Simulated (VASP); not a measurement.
# LuC2 (I4/mmm) in VASP: single point with LDA

Aim: the single point of LuC2 with LDA.

Everything below comes from runs of VASP 6.6.1. Logs are shortened: lines on timing, memory, paths and dates and some standing lists are left out, and cuts for length are marked.

**1. The structure**

It takes space group I4/mmm (No. 139, tetragonal). The conventional cell has a = 3.566 Å, b = 3.566 Å, c = 6.058 Å, α = 90.00°, β = 90.00°, γ = 90.00°. Around Lu (site symmetry 4/mmm) lie 10 C at 2.38 to 2.60 Å. C (site symmetry 4mm) is surrounded by 1 C at 1.31 Å.

The cell comes from a database or a generator and needn't be the stable form of this composition.

**2. Single point, LDA**

File INCAR:

```
SYSTEM = LuC2
PREC = Accurate
ENCUT = 520
EDIFF = 1E-7
ISMEAR = -1
SIGMA = 0.08
LREAL = .False.
LASPH = .True.
NELM = 100
ALGO = Normal
ISIF = 2
LWAVE = .False.
LCHARG = .False.
GGA = CA
NBANDS = 24
```

File KPOINTS:

```
regular mesh
0
Gamma
  14 14 14
  0 0 0
```

File POSCAR:

```
LuC2
1.0
   -1.7829560000      1.7829560000      3.0289500000
    1.7829560000     -1.7829560000      3.0289500000
    1.7829560000      1.7829560000     -3.0289500000
Lu C
1 2
Direct
    0.0000000000      0.0000000000      0.0000000000
    0.6079370000      0.6079370000      0.0000000000
    0.3920630000      0.3920630000      0.0000000000
```

Potentials or basis: VASP PAW PBE potentials, release 64 (Lu, C).

Command:

```console
> cat potpaw_PBE.64/Lu/POTCAR potpaw_PBE.64/C/POTCAR > POTCAR
> mpirun -np 1 vasp_std > vasp.out
```

OUTCAR:

```text
SYSTEM = LuC2
   PREC = Accurate
   ENCUT = 520
   EDIFF = 1E-7
   ISMEAR = -1
   LREAL = .False.
   LASPH = .True.
   NELM = 100
   ISIF = 2
   GGA = CA

 ion  position               nearest neighbor table
   1  0.000  0.000  0.000-   2 2.38   3 2.38   2 2.60   3 2.60   2 2.60   2 2.60   2 2.60   3 2.60
                             3 2.60   3 2.60
   2  0.608  0.608  0.000-   3 1.31   1 2.38   1 2.60   1 2.60   1 2.60   1 2.60
   3  0.392  0.392  0.000-   2 1.31   1 2.38   1 2.60   1 2.60   1 2.60   1 2.60

  LATTYP: Found a body centered tetragonal cell.
 ALAT       =     3.5659120000
 C/A-ratio  =     1.6988360902

  Lattice vectors:

 A1 = (  -1.7829560000,   1.7829560000,   3.0289500000)
 A2 = (   1.7829560000,  -1.7829560000,   3.0289500000)
 A3 = (   1.7829560000,   1.7829560000,  -3.0289500000)

Analysis of symmetry for initial positions (statically):
=====================================================================
 Subroutine PRICEL returns:
 Original cell was already a primitive cell.

 Routine SETGRP: Setting up the symmetry group for a
 body centered tetragonal supercell.

 Subroutine GETGRP returns: Found 16 space group operations
 (whereof 16 operations were pure point group operations)
 out of a pool of 16 trial point group operations.

The static configuration has the point symmetry D_4h.

Analysis of symmetry for dynamics (positions and initial velocities):
=====================================================================
 Subroutine PRICEL returns:
 Original cell was already a primitive cell.

 Routine SETGRP: Setting up the symmetry group for a
 body centered tetragonal supercell.

 Subroutine GETGRP returns: Found 16 space group operations
 (whereof 16 operations were pure point group operations)
 out of a pool of 16 trial point group operations.

The dynamic configuration has the point symmetry D_4h.

 Subroutine INISYM returns: Found 16 space group operations
 (whereof 16 operations are pure point group operations),
 and found     1 'primitive' translations

----------------------------------------------------------------------------------------

                                     Primitive cell

  volume of cell :      38.5153

  direct lattice vectors                    reciprocal lattice vectors
    -1.782956000  1.782956000  3.028950000     0.000000000  0.280433168  0.165073705
     1.782956000 -1.782956000  3.028950000     0.280433168  0.000000000  0.165073705
[... 80 lines left out ...]
   ICHARG =      2    charge: 1-file 2-atom 10-const
   ISPIN  =      1    spin polarized calculation?
   LNONCOLLINEAR =      F non collinear calculations
   LSORBIT =      F    spin-orbit coupling
   LASPH  =      T    aspherical Exc in radial PAW
   ENCUT  =  520.0 eV  38.22 Ry    6.18 a.u.   7.33  7.33  7.33*2*pi/ulx,y,z
   NELM   =    100;   NELMIN=  2; NELMDL= -5     # of ELM steps
   EDIFF  = 0.1E-06   stopping-criterion for ELM
   LREAL  =      F    real-space projection
   EDIFFG = 0.1E-05   stopping-criterion for IOM
   NSW    =      0    number of steps for IOM
   IBRION =     -1    ionic relax: 0-MD 1-quasi-New 2-CG
   NFREE  =      0    steps in history (QN), initial steepest desc. (CG)
   ISIF   =      2    stress and relaxation
   ISYM   =      2    0-nonsym 1-usesym 2-fastsym
   POTIM  = 0.5000    time-step for ionic-motion
   TEBEG  =    0.0;   TEEND  =   0.0 temperature during run
   PSTRESS=    0.0 pullay stress
   NELECT =      33.0000    total number of electrons
   NUPDOWN=      -1.0000    fix difference up-down
   EMIN   =  10.00;   EMAX   =-10.00  energy-range for DOS
   EFERMI =   0.00;   METHOD = LEGACY
   ISMEAR =    -1;   SIGMA  =   0.08  broadening in eV -4-tet -1-fermi 0-gaus
   EFERMI_NEDOS =   21; number of points for ismear=-14 and -15
   IALGO  =     38    algorithm
   IMIX   =      4    mixing-type and parameters
     AMIX     =   0.40;   BMIX     =  1.00
     AMIX_MAG =   1.60;   BMIX_MAG =  1.00
  volume/ion in A,a.u.               =      12.84        86.64
  Fermi-wavevector in a.u.,A,eV,Ry     =   1.554897  2.938330 32.894880  2.417705
  Thomas-Fermi vector in A             =   2.658917
   LORBIT       =      0    0 simple, 1 ext, 2 COOP (PROOUT), +10 PAW based schemes
   GGA     = CA    functional components
   LHFCALC =     F    Hartree Fock is set to
   AEXX    =    0.0000 exact exchange contribution
   IVDW    =     0    specifies the selected vdW correction
   LEPSILON=     F    determine dielectric tensor
   LRPA    =     F    only Hartree local field effects (RPA)
 non-spin polarized calculation
  energy-cutoff  :      520.00
  volume of cell :       38.52
 maximum number of plane-waves:      1056
 NGX is ok and might be reduce to    30
   NGX = 15   NGY = 15   NGZ = 15

 number of electron      32.9999992 magnetization

 Free energy of the ion-electron system (eV)
  ---------------------------------------------------
  ext. energy  EPLUGINS =         0.00000000
  ---------------------------------------------------
  free energy    TOTEN  =       -25.93019581 eV

  energy without entropy =      -25.91553069  energy(sigma->0) =      -25.92286325

 E-fermi :   4.2722     XC(G=0): -12.0620

 val. band max:        4.2608896136   @ k =  -0.2857  -0.4286   0.2857
 cond. band min:       4.2729435977   @ k =  -0.4286   0.5000   0.3571
 fundamental gap:      0.0120539842
 Fermi energy:         4.2721660078

 k-point     1 :       0.0000    0.0000    0.0000
  band No.  band energies     occupation
      1     -51.6228      2.00000
      2     -22.5158      2.00000
      3     -22.5158      2.00000
      4     -22.2828      2.00000
      5     -11.6114      2.00000
      6      -2.0402      2.00000
[... 637 lines left out ...]
     23      11.5763      0.00000
     24      12.2824      0.00000

 [... further k-points ...]
[... 5 lines left out ...]
  --------------------------------------------------------------------------------------
  -------------------------------------------------------------------------------------
  Total       -1.7632996     -1.7632996     -2.5410151      0.0000000      0.0000000      0.0000000
  in kB      -73.3505463    -73.3505463   -105.7023116      0.0000000      0.0000000      0.0000000
  external PRESSURE =     -84.1344681 kB  Pullay stress =       0.0000000 kB

 VOLUME and BASIS-vectors are now :
 -----------------------------------------------------------------------------
  energy-cutoff  :      520.00
  volume of cell :       38.52
      direct lattice vectors                 reciprocal lattice vectors
    -1.782956000  1.782956000  3.028950000     0.000000000  0.280433168  0.165073705
     1.782956000 -1.782956000  3.028950000     0.280433168  0.000000000  0.165073705
     1.782956000  1.782956000 -3.028950000     0.280433168  0.280433168  0.000000000

 POSITION                                       TOTAL-FORCE (eV/Angst)
 -----------------------------------------------------------------------------------
      0.00000      0.00000      0.00000         0.000000      0.000000     -0.000000
      0.00000      0.00000      3.68282        -0.000000     -0.000000     -0.288850
      0.00000      0.00000      2.37508         0.000000      0.000000      0.288850
 -----------------------------------------------------------------------------------
    total drift:                                0.000000      0.000000      0.000000

  FREE ENERGIE OF THE ION-ELECTRON SYSTEM (eV)
  ---------------------------------------------------
  free  energy   TOTEN  =       -25.9301958063 eV

  energy  without entropy=      -25.9155306882  energy(sigma->0) =      -25.92286325
```

OSZICAR:

```text
N       E                     dE             d eps       ncg     rms          rms(c)
DAV:   1     0.151533432027E+03    0.15153E+03   -0.13156E+04 16120   0.438E+03
DAV:   2    -0.137498859902E+02   -0.16528E+03   -0.15443E+03 14424   0.499E+02
DAV:   3    -0.281838836377E+02   -0.14434E+02   -0.14198E+02 14360   0.941E+01
DAV:   4    -0.287319080998E+02   -0.54802E+00   -0.54656E+00 14224   0.178E+01
DAV:   5    -0.287542782401E+02   -0.22370E-01   -0.22364E-01 16472   0.345E+00    0.105E+01
DAV:   6    -0.260654377397E+02    0.26888E+01   -0.59733E+00 18456   0.537E+01    0.481E+00
DAV:   7    -0.259530042684E+02    0.11243E+00   -0.14345E+00 17880   0.191E+01    0.227E+00
DAV:   8    -0.259344236206E+02    0.18581E-01   -0.10323E-01 17896   0.432E+00    0.889E-01
DAV:   9    -0.259300425852E+02    0.43810E-02   -0.14838E-02 19104   0.175E+00    0.951E-02
DAV:  10    -0.259301781311E+02   -0.13555E-03   -0.98724E-04 17664   0.530E-01    0.483E-02
DAV:  11    -0.259301961623E+02   -0.18031E-04   -0.12299E-04 18736   0.221E-01    0.625E-03
DAV:  12    -0.259301959321E+02    0.23025E-06   -0.62361E-06 17968   0.532E-02    0.358E-03
DAV:  13    -0.259301958174E+02    0.11467E-06   -0.15124E-06 18536   0.220E-02    0.883E-04
DAV:  14    -0.259301958063E+02    0.11051E-07   -0.64855E-08  8608   0.329E-03
   1 F= -.25930196E+02 E0= -.25922863E+02  d E =-.146651E-01
```

stdout:

```text
POSCAR found type information on POSCAR LuC
 POSCAR found :  2 types and       3 ions
 scaLAPACK will be used
 -----------------------------------------------------------------------------
|                                                                             |
|                                                                             |
|     You enforced a specific xc type in the INCAR file but a different       |
|     I HOPE YOU KNOW WHAT YOU ARE DOING!                                     |
|                                                                             |
 -----------------------------------------------------------------------------

 LDA part: xc-table for (Slater(with rela. corr.)+CA(PZ))
 , standard interpolation
 POSCAR, INCAR and KPOINTS ok, starting setup
 FFT: planning ... GRIDC
 FFT: planning ... GRID_SOFT
 FFT: planning ... GRID
 WAVECAR not read
 entering main loop
```

It took 2 min on 1 thread of Intel Xeon 6975P-C (Granite Rapids), shared host; peak memory 0.33 GiB.

What came out:

| Property | Result |
| --- | --- |
| Free energy | -25.9302 eV |
| Pressure | -8.4 GPa |
| Largest force | 0.289 eV/Å |
| Band gap on the k mesh | none (metal or under the smearing width) |

Forces in eV/Å, atoms in the order of the input:
```
Lu   0.000  0.000  0.000
C    0.000  0.000 -0.289
C    0.000  0.000  0.289
```

Levels at points of the mesh, in eV from the Fermi level:
```tsv
k point	band 12	band 13	band 14	band 15	band 16	band 17	band 18	band 19	band 20	band 21
(0.00, 0.00, 0.00)	-4.95	-4.95	-3.79	-2.95	-2.95	-0.70	-0.70	0.43	2.53	3.38
(0.50, 0.00, 0.00)	-5.04	-5.03	-4.97	-4.95	-3.32	2.12	2.99	3.55	4.10	4.21
(0.50, 0.50, 0.00)	-4.98	-4.98	-4.50	-4.31	-3.78	-3.21	2.62	4.87	5.66	6.04
(0.50, 0.50, 0.50)	-4.97	-4.97	-3.77	-3.77	-2.75	-0.96	3.04	4.11	4.12	4.12
```

Caveat: the PAW data sets were made with another functional, which shifts forces and pressure a little.
